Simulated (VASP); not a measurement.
Energy against volume of Ni (fcc). All values below come from revTPSS meta-GGA, VASP's PBE PAW potentials (set 64) (plane waves; VASP 6.6.1).

| V (Å³/atom) | E (eV/atom) |
|---|---|
| 9.708 | -1.68679 |
| 10.017 | -1.71157 |
| 10.327 | -1.71973 |
| 10.637 | -1.71395 |
| 10.947 | -1.69652 |

Question: Fit a third-order Birch-Murnaghan equation of state.

Answer: 
The volume per atom is 10.34 Å³/atom. The bulk modulus is 237 GPa and the pressure derivative of the bulk modulus comes out as 4.92. The lattice constant a is 3.459 Å.

Measured: bulk modulus 192 GPa at 0 K (computed value off by +23.3 %), as given by Daniel Mejia-Rodriguez et al., Physical Review B (2018), arXiv:1807.09216 [0 K value with the zero-point phonon effect removed]; a 3.508 Å at 0 K (computed value off by -1.4 %), as given by Daniel Mejia-Rodriguez et al., Physical Review B (2018), arXiv:1807.09216 [static lattice: zero-point anharmonic expansion removed].

The compound is Ni in the fcc structure. It was relaxed first, which changed the volume by -5 %.
